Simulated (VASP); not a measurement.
# Al3GaSb4 (Pm) in VASP: a series of runs, part 2 of 2

VASP 6.6.1.

## (3) Single point, PBEsol

This run uses another cell than the first one, of 28.90 Å³/atom.

File INCAR:

```
ALGO = Normal
EDIFF = 1E-6
ENCUT = 500
GGA = PS
GGA_COMPAT = F
ISIF = 2
ISMEAR = 0
LASPH = T
LCHARG = F
LREAL = F
LWAVE = F
NBANDS = 31
NELM = 120
PREC = Accurate
SIGMA = 0.1
```

File KPOINTS:

```
k-points
0
Gamma
  4 6 4
```

File POSCAR:

```
Al3GaSb4
1.0
    7.1206549189      0.0000000000      0.0008915005
    0.0000000000      4.3326391212      0.0000000000
   -0.0037823096      0.0000000000      7.4928163981
Al Ga Sb
3 1 4
Direct
    0.4971425521      0.5000000000      0.1668076318
   -0.0018919909      0.5000000000      0.8327609653
   -0.0023242776      0.0000000000      0.3338395898
    0.4973307896      0.0000000000      0.6665969170
    0.1248265849      0.0000000000      0.6669021937
    0.1227942763      0.5000000000      0.1668458679
    0.6227997170      0.5000000000      0.8318886568
    0.6229213485      0.0000000000      0.3343591777
```

Potentials or basis: VASP PAW PBE potentials, release 64 (Al, Ga_d, Sb).

Run with:

```bash
cat potpaw_PBE.64/Al/POTCAR potpaw_PBE.64/Ga_d/POTCAR potpaw_PBE.64/Sb/POTCAR > POTCAR
mpirun -np 1 vasp_std > vasp.out
```

Run time: 4.5 min. Hardware: 1 thread of Oxide Virtual Turin-like, shared host; peak memory 0.43 GiB.

The run converged. Its results:

| Quantity | Value |
| --- | --- |
| Free energy | -34.6652 eV |
| Pressure | 0.5 GPa |
| Largest force | 0.018 eV/Å |
| Band gap on the k mesh | 0.52 eV |

Forces in eV/Å, atoms in the order of the input:
```
Al   0.001  0.000 -0.002
Al  -0.004  0.000  0.001
Al  -0.004  0.000 -0.001
Ga   0.000  0.000  0.000
Sb   0.018  0.000  0.001
Sb   0.001  0.000  0.000
Sb  -0.010  0.000 -0.014
Sb  -0.004  0.000  0.016
```

Stress tensor (GPa, compression positive):
```
0.52 0.00 0.00
0.00 0.44 0.00
0.00 0.00 0.41
```

Levels at points of the mesh, in eV from the valence-band top:
```csv
k point,band 18,band 19,band 20,band 21,band 22,band 23,band 24,band 25
"(0.00, 0.00, 0.00)",-1.08,-0.17,-0.01,0.00,0.52,1.00,1.31,2.17
"(0.50, 0.00, 0.00)",-0.69,-0.68,-0.61,-0.60,0.77,1.22,1.45,1.60
"(0.00, 0.50, 0.00)",-2.10,-2.08,-1.97,-1.95,2.01,2.02,3.33,3.73
"(0.50, 0.50, 0.00)",-1.74,-1.70,-1.69,-1.69,1.61,1.99,2.01,2.13
"(0.00, 0.00, 0.50)",-0.97,-0.92,-0.64,-0.58,1.23,1.47,2.22,2.49
"(0.50, 0.00, 0.50)",-1.42,-1.38,-1.36,-1.29,1.46,1.78,1.82,1.85
"(0.00, 0.50, 0.50)",-2.20,-2.18,-1.08,-1.05,0.84,1.07,2.02,2.29
"(0.50, 0.50, 0.50)",-1.87,-1.86,-1.84,-1.81,0.72,1.20,1.20,1.30
```

Caveat: semilocal functionals underestimate gaps, and a narrow one can read as zero; the PAW data sets were made with another functional, which shifts forces and pressure a little; spin-orbit coupling is left out, which moves the levels of the heavy elements.

## (4) Relaxation of cell and atoms, PBEsol

File INCAR:

```
PREC     = Accurate       # precision mode
ENCUT    = 500            # plane-wave cutoff, eV
EDIFF    = 1E-7           # SCF threshold, eV
ISMEAR   = 0              # smearing method
SIGMA    = 0.1            # smearing width, eV
LREAL    = False          # projectors in reciprocal space
LASPH    = True           # aspherical terms in the spheres
NELM     = 120            # most SCF steps
ALGO     = Normal         # electronic algorithm
ISIF     = 3              # what is computed and relaxed
LWAVE    = False          # write WAVECAR
LCHARG   = False          # write CHGCAR
GGA      = PS             # functional
IBRION   = 2              # ionic algorithm
NSW      = 80             # ionic steps
EDIFFG   = -0.05          # ionic threshold
GGA_COMPAT= False        
NELMIN   = 4
```

File KPOINTS:

```
Automatic mesh
0
Gamma
  4 6 4
```

File POSCAR:

```
Al3GaSb4
1.0
    6.1472730539      0.0000000000      0.0001401580
    0.0000000000      3.8151620942      0.0000000000
   -0.0039445868      0.0000000000      6.6038432865
Al Ga Sb
3 1 4
Direct
    0.5002300429      0.5000000000      0.1673295662
    0.0009207031      0.5000000000      0.8348055926
    0.0010880657      0.0000000000      0.3316926346
    0.4994217128      0.0000000000      0.6662009018
    0.1111724737      0.0000000000      0.6663292504
    0.1224543244      0.5000000000      0.1671578642
    0.6251234792      0.5000000000      0.8401923549
    0.6231881982      0.0000000000      0.3262928352
```

Run with:

```bash
cat potpaw_PBE.64/Al/POTCAR potpaw_PBE.64/Ga_d/POTCAR potpaw_PBE.64/Sb/POTCAR > POTCAR
mpirun -np 1 vasp_std > vasp.out
```

Wall time 22 min (1 thread of Oxide Virtual Turin-like, shared host); peak memory 0.32 GiB.

The run converged. Its results:

```yaml
Free_energy: -34.6493 eV
Relaxed_volume: 29.13 Å³/atom
Relaxed_cell: a = 7.144 Å, b = 4.345 Å, c = 7.507 Å, α = 90.00°, β = 90.00°, γ = 90.00°
Space_group_after_relaxing_to_0.1_Å: Pm (No. 6)
Energy_gained_by_relaxing: 1144.3 meV/atom
Ionic_steps: 10
Pressure_after_relaxing: 0.0 GPa
Largest_force_after_relaxing: 0.042 eV/Å
Band_gap_on_the_k_mesh: 0.50 eV
```

Forces on the atoms (eV/Å):
```
Al  -0.012  0.000 -0.001
Al   0.020  0.000 -0.019
Al   0.022  0.000  0.036
Ga   0.022  0.000  0.007
Sb  -0.003  0.000  0.023
Sb  -0.005  0.000 -0.038
Sb  -0.005  0.000 -0.009
Sb  -0.039  0.000  0.000
```

Step by step:
| step | energy change (eV) | largest force (eV/Å) | pressure (GPa) | volume (Å³) |
| --- | --- | --- | --- | --- |
| 1 | 0.0000 | 1.4993 | 52.84 | 154.88 |
| 2 | -4.8235 | 0.1866 | -8.29 | 346.62 |
| 3 | -9.1159 | 0.3461 | -0.78 | 236.58 |
| 4 | -9.1224 | 0.3555 | -0.34 | 234.61 |
| 5 | -9.1236 | 0.3641 | 0.07 | 232.79 |
| 6 | -9.1400 | 0.2696 | 0.07 | 232.72 |
| 7 | -9.1531 | 0.0907 | 0.09 | 232.56 |
| 8 | -9.1532 | 0.0938 | 0.09 | 232.55 |
| 9 | -9.1545 | 0.0579 | -0.07 | 233.20 |
| 10 | -9.1548 | 0.0423 | -0.02 | 233.01 |

Final structure:
```cif
data_structure
_symmetry_space_group_name_H-M 'P 1'
_symmetry_Int_Tables_number 1
_cell_length_a 7.1441
_cell_length_b 4.3446
_cell_length_c 7.5072
_cell_angle_alpha 90.000
_cell_angle_beta 90.000
_cell_angle_gamma 90.000
_cell_volume 233.01
loop_
_atom_site_label
_atom_site_type_symbol
_atom_site_fract_x
_atom_site_fract_y
_atom_site_fract_z
_atom_site_occupancy
Al1 Al 0.49833 0.50000 0.16691 1
Al2 Al 0.99771 0.50000 0.83344 1
Al3 Al 0.99740 0.00000 0.33282 1
Ga1 Ga 0.49606 0.00000 0.66668 1
Sb1 Sb 0.12415 0.00000 0.66633 1
Sb2 Sb 0.12390 0.50000 0.16749 1
Sb3 Sb 0.62245 0.50000 0.83151 1
Sb4 Sb 0.62359 0.00000 0.33484 1
```

Levels at points of the mesh, in eV from the valence-band top:
| k point | band 17 | band 18 | band 19 | band 20 | band 21 | band 22 | band 23 | band 24 | band 25 | band 26 |
| --- | --- | --- | --- | --- | --- | --- | --- | --- | --- | --- |
| (0.00, 0.00, 0.00) | -1.10 | -1.08 | -0.19 | -0.01 | 0.00 | 0.50 | 0.99 | 1.25 | 2.13 | 2.71 |
| (0.50, 0.00, 0.00) | -1.83 | -0.69 | -0.67 | -0.61 | -0.60 | 0.75 | 1.21 | 1.43 | 1.58 | 2.17 |
| (0.00, 0.50, 0.00) | -3.35 | -2.09 | -2.06 | -1.96 | -1.94 | 2.01 | 2.02 | 3.29 | 3.69 | 3.82 |
| (0.50, 0.50, 0.00) | -2.92 | -1.74 | -1.70 | -1.69 | -1.69 | 1.59 | 1.96 | 1.99 | 2.11 | 3.87 |
| (0.00, 0.00, 0.50) | -1.85 | -0.98 | -0.92 | -0.65 | -0.57 | 1.22 | 1.46 | 2.18 | 2.44 | 3.24 |
| (0.50, 0.00, 0.50) | -2.12 | -1.41 | -1.39 | -1.35 | -1.28 | 1.44 | 1.77 | 1.80 | 1.84 | 3.35 |
| (0.00, 0.50, 0.50) | -2.36 | -2.19 | -2.17 | -1.07 | -1.04 | 0.85 | 1.07 | 2.00 | 2.26 | 3.15 |
| (0.50, 0.50, 0.50) | -1.88 | -1.85 | -1.84 | -1.82 | -1.79 | 0.70 | 1.19 | 1.20 | 1.28 | 2.10 |

Caveat: the volume moved by over 15 % at a fixed basis, so the end points are rough; semilocal functionals underestimate gaps, and a narrow one can read as zero; the PAW data sets were made with another functional, which shifts forces and pressure a little; spin-orbit coupling is left out, which moves the levels of the heavy elements; the relaxation stopped at a loose force limit of 0.05 eV/Å, so its end isn't a converged minimum.

## (5) Summary

```csv
task,cell,gap on the mesh (eV),pressure (GPa),largest force (eV/Å)
single point,"a = 6.147, b = 3.815, c = 6.604 Å, 8 atoms, atomic positions A",none,52.8,1.50
single point,"a = 7.121, b = 4.333, c = 7.493 Å, 8 atoms, atomic positions B",0.52,0.5,0.02
relaxation of cell and atoms,"relaxed from a = 6.147, b = 3.815, c = 6.604 Å, 8 atoms, atomic positions A",0.50,0.0,0.04
```

Alike in all rows: level PBEsol; potentials or basis VASP PAW PBE potentials, release 64 (Al, Ga_d, Sb); no spin polarisation; k mesh 4 × 6 × 4; cutoff (eV) 500; smearing gaussian 0.1 eV.

Caveats: semilocal functionals underestimate gaps, and a narrow one can read as zero; the PAW data sets were made with another functional, which shifts forces and pressure a little; spin-orbit coupling is left out, which moves the levels of the heavy elements; the cell stands under pressure (at least some runs); the volume moved by over 15 % at a fixed basis, so the end points are rough (at least some runs); the relaxation stopped at a loose force limit of 0.05 eV/Å, so its end isn't a converged minimum (at least some runs).

Total energies depend on the potentials used, so only differences within one code and one set of settings carry meaning.
